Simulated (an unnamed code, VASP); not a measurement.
**Cross-check of TiSe2 between VASP and the unnamed code**

One calculation is typed for both programs; each brings its own data sets and cutoff. How far apart do they land?

Program: the unnamed code. Level of theory: plane waves, with VASP 6.6.1 beside it; single point at PBE. Results are calculated unless marked as measured.

## (1) The structure

It takes space group P-3m1 (No. 164, trigonal). The conventional cell has a = 3.464 Å, b = 3.464 Å, c = 5.881 Å, α = 90.00°, β = 90.00°, γ = 120.00°. Nearest to Se lie 3 Ti at 2.50 Å. Nearest to Ti lie 6 Se at 2.50 Å. Farther neighbours and most contacts between anions are not listed.

## (2) VASP: single point, PBE

A single point gives forces, pressure and levels at one fixed geometry, so differences don't come from the geometry; what else differs is listed under the comparison.

Lines of VASP's logs that name or quote its potential files are left out.

INCAR

```
SYSTEM = TiSe2
PREC = Accurate
ENCUT = 430
EDIFF = 1E-08
NELM = 100
ISMEAR = 0
SIGMA = 0.05
LREAL = .FALSE.
ALGO = Normal
GGA = PE
NBANDS = 18
LORBIT = 11
LWAVE = .TRUE.
LCHARG = .FALSE.
KPAR = 4
```

POSCAR

```
TiSe2
1.0
    3.4638164804      0.0000000000      0.0000000000
   -1.7319082402      2.9997530661      0.0000000000
    0.0000000000      0.0000000000      5.8814349967
Se Ti
2 1
Direct
    0.6666666667      0.3333333333      0.7448000000
    0.3333333333      0.6666666667      0.2552000000
    0.0000000000      0.0000000000      0.0000000000
```

KPOINTS

```
Automatic mesh
0
Gamma
5 5 3
0 0 0
```

PAW data sets: Se_GW and Ti_sv_GW (PBE family, release 64).

Command:

```console
> mpirun -np 4 vasp_std
```

Numbers of over 12 decimals in the logs are rounded to 6 here.

The log of the run:

```text
[banner, memory and clock lines left out]
running    4 mpi-ranks, on    1 nodes
 distrk:  each k-point on    1 cores,    4 groups
 distr:  one band on    1 cores,    1 groups

 POSCAR found type information on POSCAR SeTi
 POSCAR found :  2 types and       3 ions
 LDA part: xc-table for (Slater+PW92), standard interpolation
 POSCAR, INCAR and KPOINTS ok, starting setup
 FFT: planning ... GRIDC
 FFT: planning ... GRID_SOFT
 FFT: planning ... GRID
 WAVECAR not read
 entering main loop
       N       E                     dE             d eps       ncg     rms          rms(c)
DAV:   1     0.192234858641E+03    0.19223E+03   -0.10319E+04   480   0.110E+03
DAV:   2    -0.535217327256E+01   -0.19759E+03   -0.19082E+03   674   0.496E+02
DAV:   3    -0.247488362465E+02   -0.19397E+02   -0.19111E+02   700   0.140E+02
DAV:   4    -0.252638300012E+02   -0.51499E+00   -0.51262E+00   696   0.190E+01
DAV:   5    -0.252732792449E+02   -0.94492E-02   -0.94397E-02   710   0.273E+00    0.112E+01
DAV:   6    -0.217448466120E+02    0.35284E+01   -0.38528E+01   710   0.664E+01    0.994E+00
DAV:   7    -0.205755066921E+02    0.11693E+01   -0.19692E+01   816   0.610E+01    0.384E+00
DAV:   8    -0.204001252590E+02    0.17538E+00   -0.42339E+00   728   0.234E+01    0.295E+00
DAV:   9    -0.202675130019E+02    0.13261E+00   -0.14041E+00   776   0.156E+01    0.620E-01
DAV:  10    -0.202641784535E+02    0.33345E-02   -0.40087E-02   608   0.141E+00    0.414E-01
DAV:  11    -0.202609075894E+02    0.32709E-02   -0.29269E-02   752   0.220E+00    0.910E-02
DAV:  12    -0.202607385853E+02    0.16900E-03   -0.14522E-03   720   0.370E-01    0.243E-02
DAV:  13    -0.202607325451E+02    0.60402E-05   -0.74099E-05   768   0.815E-02    0.497E-03
DAV:  14    -0.202607334628E+02   -0.91775E-06   -0.20818E-05   800   0.420E-02    0.750E-03
DAV:  15    -0.202607330597E+02    0.40314E-06   -0.14957E-05   752   0.515E-02    0.382E-03
DAV:  16    -0.202607328170E+02    0.24271E-06   -0.11306E-06   768   0.149E-02    0.945E-04
DAV:  17    -0.202607328668E+02   -0.49844E-07   -0.23032E-07   768   0.607E-03    0.454E-04
DAV:  18    -0.202607328554E+02    0.11441E-07   -0.20004E-08   312   0.217E-03    0.484E-05
DAV:  19    -0.202607328567E+02   -0.13083E-08   -0.52281E-09   312   0.791E-04
   1 F= -.20260733E+02 E0= -.20259974E+02  d E =-.151740E-02
 writing wavefunctions
```

Hardware: 4 MPI ranks of Intel Xeon 6975P-C (Granite Rapids), shared host.

From OUTCAR (step 2):

```text
ion  position               nearest neighbor table
   1  0.667  0.333  0.745-   3 2.50   3 2.50   3 2.50
   2  0.333  0.667  0.255-   3 2.50   3 2.50   3 2.50
   3  0.000  0.000  0.000-   1 2.50   2 2.50   1 2.50   2 2.50   1 2.50   2 2.50

  LATTYP: Found a hexagonal cell.
 ALAT       =     3.4638164804
 C/A-ratio  =     1.6979638009

 Subroutine GETGRP returns: Found 12 space group operations
 (whereof 12 operations were pure point group operations)

The static configuration has the point symmetry D_3d.

 Found     12 irreducible k-points:

   k-points           NKPTS =     12   k-points in BZ     NKDIM =     12   number of bands    NBANDS=     18

   dimension x,y,z NGX =    24 NGY =   24 NGZ =   40
   dimension x,y,z NGXF=    48 NGYF=   48 NGZF=   80

   ENCUT  =  430.0 eV  31.60 Ry    5.62 a.u.   5.86  5.86  9.94*2*pi/ulx,y,z

   NELECT =      24.0000    total number of electrons

 k-points in reciprocal lattice and weights: Automatic mesh
   0.00000000  0.00000000  0.00000000       0.013
   0.20000000 -0.00000000  0.00000000       0.080
   0.40000000 -0.00000000  0.00000000       0.080
   0.20000000  0.20000000  0.00000000       0.080
   0.40000000  0.20000000  0.00000000       0.080
   0.00000000  0.00000000  0.33333333       0.027
   0.20000000 -0.00000000  0.33333333       0.080
   0.00000000  0.20000000  0.33333333       0.080
   0.40000000 -0.00000000  0.33333333       0.080
   0.00000000  0.40000000  0.33333333       0.080
   0.20000000  0.20000000  0.33333333       0.160
   0.40000000  0.20000000  0.33333333       0.160

 average (electrostatic) potential at core
       1 -52.7164       2 -52.7164       3 -99.0217

 E-fermi :   5.4868

 k-point     1 :       0.0000    0.0000    0.0000
  band No.  band energies     occupation
    ...
      5      -8.9026      2.00000
      6      -7.2776      2.00000
      7      -0.2790      2.00000
      8       2.9700      2.00000
      9       2.9700      2.00000
     10       5.6844      0.00000
     11       5.9161      0.00000
     12       5.9161      0.00000
     13       5.9941      0.00000
     14       5.9941      0.00000
    ...

 k-point     2 :       0.2000   -0.0000    0.0000
  band No.  band energies     occupation
    ...
      8       2.1068      2.00000
      9       3.0749      2.00000
     10       3.2078      2.00000
     11       4.6286      2.00000
     12       5.1222      2.00000
     13       5.8393      0.00000
     14       6.7982      0.00000
     15       6.8826      0.00000
     16       8.7078      0.00000
     17       8.9907      0.00000
    ...

 k-point     3 :       0.4000   -0.0000    0.0000
  band No.  band energies     occupation
    ...
      8       1.5201      2.00000
      9       1.7824      2.00000
     10       3.0436      2.00000
     11       3.2759      2.00000
     12       4.0216      2.00000
     13       5.5675      0.02250
     14       6.9303      0.00000
     15       7.3080      0.00000
     16       8.9817      0.00000
     17       9.3418      0.00000
    ...

  Total        2.4425831      2.4425831      3.3655747      0.0000000     -0.0000000      0.0000000
  in kB       64.0377779     64.0377779     88.2360665      0.0000000     -0.0000000      0.0000000
  external PRESSURE =      72.1038741 kB  Pullay stress =       0.0000000 kB

  energy-cutoff  :      430.00
  volume of cell :       61.11
      direct lattice vectors                 reciprocal lattice vectors
     3.463816480  0.000000000  0.000000000     0.288698898  0.166680386  0.000000000
    -1.731908240  2.999753066  0.000000000     0.000000000  0.333360773  0.000000000
     0.000000000  0.000000000  5.881434997     0.000000000  0.000000000  0.170026533

 POSITION                                       TOTAL-FORCE (eV/Angst)
 -----------------------------------------------------------------------------------
      1.73191      0.99992      4.38049        -0.000000     -0.000000     -0.817701
     -0.00000      1.99984      1.50094         0.000000      0.000000      0.817701
      0.00000      0.00000      0.00000        -0.000000      0.000000      0.000000
 -----------------------------------------------------------------------------------
    total drift:                               -0.000000     -0.000000      0.000000

  FREE ENERGIE OF THE ION-ELECTRON SYSTEM (eV)
  ---------------------------------------------------
  free  energy   TOTEN  =       -20.2607328567 eV

  energy  without entropy=      -20.2592154543  energy(sigma->0) =      -20.25997416

 total charge
# of ion       s       p       d       f       tot
--------------------------------------------------
    1        1.463   2.346   0.042   0.000   3.850
    2        1.463   2.346   0.042   0.000   3.850
    3        2.199   6.051   1.629   0.010   9.889
--------------------------------------------------
tot          5.124  10.744   1.712   0.010  17.590

[... 3 further parts left out ...]
```

This run has no spin polarisation, although Ti can carry a moment. The k-mesh is coarse for a metal. LASPH is off, so gradient terms of the non-spherical density inside the spheres are left out; for open d or f shells this can shift gaps and moments.

## (3) the unnamed code: single point, PBE

The unnamed code runs on its default PAW (the set named soft_2) files.

The same cell, functional, mesh and smearing now go to the unnamed code, which takes its cutoff from its data sets.

input.yaml

```yaml
crystal:
  lattice:
    - [3.4638164804, 0.0, 0.0]
    - [-1.7319082402, 2.9997530661, 0.0]
    - [0.0, 0.0, 5.8814349967]
  atoms:
    - { symbol: Se, position: [0.6666666667, 0.3333333333, 0.7448] }
    - { symbol: Se, position: [0.3333333333, 0.6666666667, 0.2552] }
    - { symbol: Ti, position: [0.0, 0.0, 0.0] }
hamiltonian:
  xc: pbe
  pseudopotentials: { kind: paw }
kpoints:
  mp_grid: { grid: [5, 5, 3] }
scf:
  occupations: { method: gaussian, width: 0.05 }
  n_extra_bands: 4
output:
  forces: true
  stress: true
  eigenvalues: true
  write_density: true
  write_potential: true
  elf: true
  volumetric_format: npy
```

Command:

```console
> dft run input.yaml --threads 2 --pin off --max-ram 4608MiB --backend cpu --events-out ev --progress --plain --runs-dir out
```

The log of the run:

```text
scf.n_extra_bands = 4 over 22 filled bands (N_el = 44.0): the run solves 26 bands
Engine: dft, aarch64-unknown-linux-gnu
Pseudopotentials: kind: paw
Pseudopotential: Se, paw, valence charge 16, recommended cutoff 420 eV (normal), Se.paw
Pseudopotential: Ti, paw, valence charge 12, recommended cutoff 420 eV (normal), Ti.paw
Functional definition: PBE
  parameter kappa = 0.804
  parameter beta = 0.066725
  exchange = pbe_x(kappa = kappa, mu = beta*pi^2/3)
  correlation = pbe_c(beta = beta)
Crystal: 3 atoms, lattice volume = 61.112 Å³
Basis set: ecut = 420 eV, 1165 PW (Γ), exchange–correlation on 48×48×80 points (8 copies of the dense FFT grid, shifted against one another)
Bands: 26, of which v1, the nominal top of the filled ones, is band 22 counted from 1 (21 counted from 0)
Symmetry: 12 space group operations
Space group: P-3m1 (ITA 164), of the structure as read, at distance tolerance 3.9e-5 Å
k-points: 12 of 75
Non-local potential: Se, projectors of the file, l = 0: 2, l = 1: 2, l = 2: 3, l = 3: 1
Non-local potential: Ti, projectors of the file, l = 0: 3, l = 1: 2, l = 2: 3, l = 3: 1
PAW form: soft (Blöchl's): semilocal exchange-correlation on the pseudo side does not see the compensation charge
PAW one-centre angular grid: Se, 590 points (default); XC on 64 Gauss nodes
PAW one-centre angular grid: Ti, 590 points (default); XC on 64 Gauss nodes
Initial density: superposition of atomic densities (neutral atoms: chi_scale 0, normalization atom), corrected by the library's trained network
Initial wavefunctions: pseudopotential atomic-orbital guess
Functional: x = pbe(κ = 0.804, μ = 0.219515), c = pbe(β = 0.066725)
SCF iter   1: F=—  HF=-13441.033384 eV  |F-HF|=—  |Δ(HF+E_count)|=         —  Δρ=2.08e-3  dr2=2.97e-3  ethr=1.77e-3  ⟨swp⟩=5.5  Hψ=1184  notcnv=0
preconditioner: auto → LDOS  [insulator: Δε(μ)=0.228 eV  Ē_g=7.131 eV  σ=0.050 eV  W_gap=0.84  n_scr=22 (ndim 8)  ℏωp=19.0 eV  f_vac=0.025  D(μ)=1.21/eV (n_scr^D=2)  ε∞_Penn≈8.1  β→1.0]
SCF iter   2: F=—  HF=-13441.034148 eV  |F-HF|=—  |Δ(HF+E_count)|=   7.64e-4  Δρ=8.16e-4  dr2=1.37e-3  ethr=6.74e-6  ⟨swp⟩=2.0  Hψ=511  notcnv=0  defer=2
SCF iter   3: F=—  HF=-13441.033955 eV  |F-HF|=—  |Δ(HF+E_count)|=   1.93e-4  Δρ=2.09e-4  dr2=7.47e-5  ethr=3.11e-6  ⟨swp⟩=2.0  Hψ=379  notcnv=0  defer=2
SCF iter   4: F=—  HF=-13441.033962 eV  |F-HF|=—  |Δ(HF+E_count)|=   7.88e-6  Δρ=3.80e-5  dr2=3.01e-7  ethr=1.70e-7  ⟨swp⟩=2.0  Hψ=378  notcnv=0  defer=2
iter 5 did not close the SCF: its close was put off for the readings that it lacked (scf_convergence_deferred on its scf_iter line)
SCF iter   5: F=-13441.033963 eV  HF=-13441.033963 eV  |F-HF|=1.30e-8  |Δ(HF+E_count)|=   1.00e-6  Δρ=7.09e-6  dr2=2.36e-8  ethr=6.83e-10  ⟨swp⟩=2.8  Hψ=550  notcnv=0  defer=2
SCF iter   6: F=-13441.033963 eV  HF=-13441.033963 eV  |F-HF|=1.59e-9  |Δ(HF+E_count)|=   3.04e-8  Δρ=1.95e-6  dr2=2.45e-9  ethr=5.37e-11  ⟨swp⟩=5.5  Hψ=1848  notcnv=0
SCF 1 converged in 6 iterations: F = -13441.033963 eV  dr2 = 2.45e-9
  greatest PAW one-centre occupation: 1.000 electrons in one spin orbital (limit 2), on the Se atom at site 1 (counted from 0), in its partial waves of l = 2
SCF converged after 6 iterations
Free energy (F): -13441.033963 eV
Harris-Foulkes:  -13441.033963 eV  (|F-HF|=1.59e-9)
Internal energy: -13441.032443 eV  (E = F + TS)
E sigma→0 (E₀):  -13441.033203 eV
Entropy (-TS):   -0.001520 eV (-0.507 meV/atom)
Fermi energy:    10.679094 eV
--- Per-component energies (eV) ---
  E_band       = -883.842276
  E_kinetic    = 513.378850
  E_local      = -5626.994348  (includes V_loc(G=0)·N_el)
  E_nonlocal   = -1185.127617
  E_hartree    = 2733.748346
  E_xc         = -308.445622
  E_vxc        = -321.742519  (∫ρ·V_xc dr)
  E_paw        = -4869.028231  (= ΣΔE_a)
  E_vpaw       = 269.146074  (= ΣTr[D̂ρ^β])
  E_aug_tail   = -0.001056  (compensation charges beyond the density's cutoff)
  E_ewald      = -4698.562766
  E_smearing   = -0.001520  (= −TS)
  E_closure    = -0.000000  (closes the sum)
  Σ components = -13441.033963   (vs F -13441.033963, Δ=0.00e0)
--- Forces (eV/Å), atoms counted from 1 ---
  atom   1  Se     0.00000000    -0.00000000    -0.80142185
  atom   2  Se    -0.00000000     0.00000000     0.80142185
  atom   3  Ti    -0.00000000    -0.00000000     0.00000000
  max |Σ_I F_I| component: 1.11e-16 eV/Å
--- Stress (GPa, compression-positive) ---
        6.526419       0.000000      -0.000000
        0.000000       6.526419       0.000000
       -0.000000       0.000000       8.938797
  P = ⅓ Tr σ = 7.3305 GPa (73.305 kbar)
--- Band table (eV; the first three rows and the last of 12) ---
  k-point 0: bands = [... 18 lower, 8.1605, 10.8706, 11.1096, 11.1096, 11.1825, 11.1825, 11.2887, 14.2113]
  k-point 1: bands = [... 18 lower, 8.2046, 8.7360, 10.9938, 10.9938, 11.0994, 11.0994, 11.9445, 14.4957]
  k-point 2: bands = [... 18 lower, 8.2647, 8.3992, 9.8196, 10.3071, 11.0323, 11.9924, 12.0746, 13.8978]
  k-point 11: bands = [... 18 lower, 7.2845, 7.6956, 8.2649, 8.6564, 11.4140, 12.1648, 12.3152, 13.6278]
```

Elapsed: 1.8 s, on 2 threads of Arm Neoverse N1, shared host; peak memory 0.31 GiB.

The run ends at a pressure of 7.33 GPa, with forces up to 0.80 eV/Å.

## (4) Side by side

Known differences besides the PAW data sets themselves: the data sets hold 44 valence electrons in the unnamed code (default PAW (the set named soft_2) files) and 24 in VASP; the cutoff is 420 eV in the unnamed code and 430 eV in VASP; VASP leaves aspherical gradient terms in its spheres out (LASPH is not set), the unnamed code keeps them. Total energies have different zeros and are not compared.

Forces (eV/Å; atoms numbered as in POSCAR):

```tsv
atom	unnamed code x, y, z	VASP x, y, z
Se1	0.000, 0.000, -0.801	0.000, 0.000, -0.818
Se2	0.000, 0.000, 0.801	0.000, 0.000, 0.818
Ti3	0.000, 0.000, 0.000	0.000, 0.000, 0.000
```

The forces differ by 7.7 meV/Å r.m.s., which is 2.0 % of the r.m.s. force of 0.39 eV/Å (both taken over all components).

## (5) Further runs

An all-electron run, which needs no data sets, serves as referee.

```tsv
run	r.m.s. force difference (% of the r.m.s. force)
as above	2.0
The unnamed code's all-electron LAPW method	2.0
```

The further unnamed-code run took 11 s on 2 threads of Arm Neoverse N1, shared host.

## (6) Outcome

```
r.m.s. force difference (single point, PBE) : 2.0 % of the r.m.s. force
```

**Reading.** The r.m.s. force difference is 2.0 % of the r.m.s. force (single point, PBE), within the 3 % picked in this series as the mark of a large difference. For single point, PBE: no further run halves the r.m.s. force difference; only the unnamed code's side was varied. The all-electron run, which needs no data set, lies 2.0 % of the r.m.s. force from VASP, against 2.0 for the unnamed code's PAW result. How closely two codes agree says nothing of how well the functional describes the real material.

[Lines on the potential files, build, host, timing and source positions are cut from VASP's logs without a mark.]

[Logs are printed without paths, hosts, clocks, repeated set-up lines and the standing remarks that a program may print on its own settings, such as how far it seeks lower states.]

[Hosts, paths, dates, database ids (printed as entryN), source tags and the programs' standing remarks are cut or masked in the printed files.]
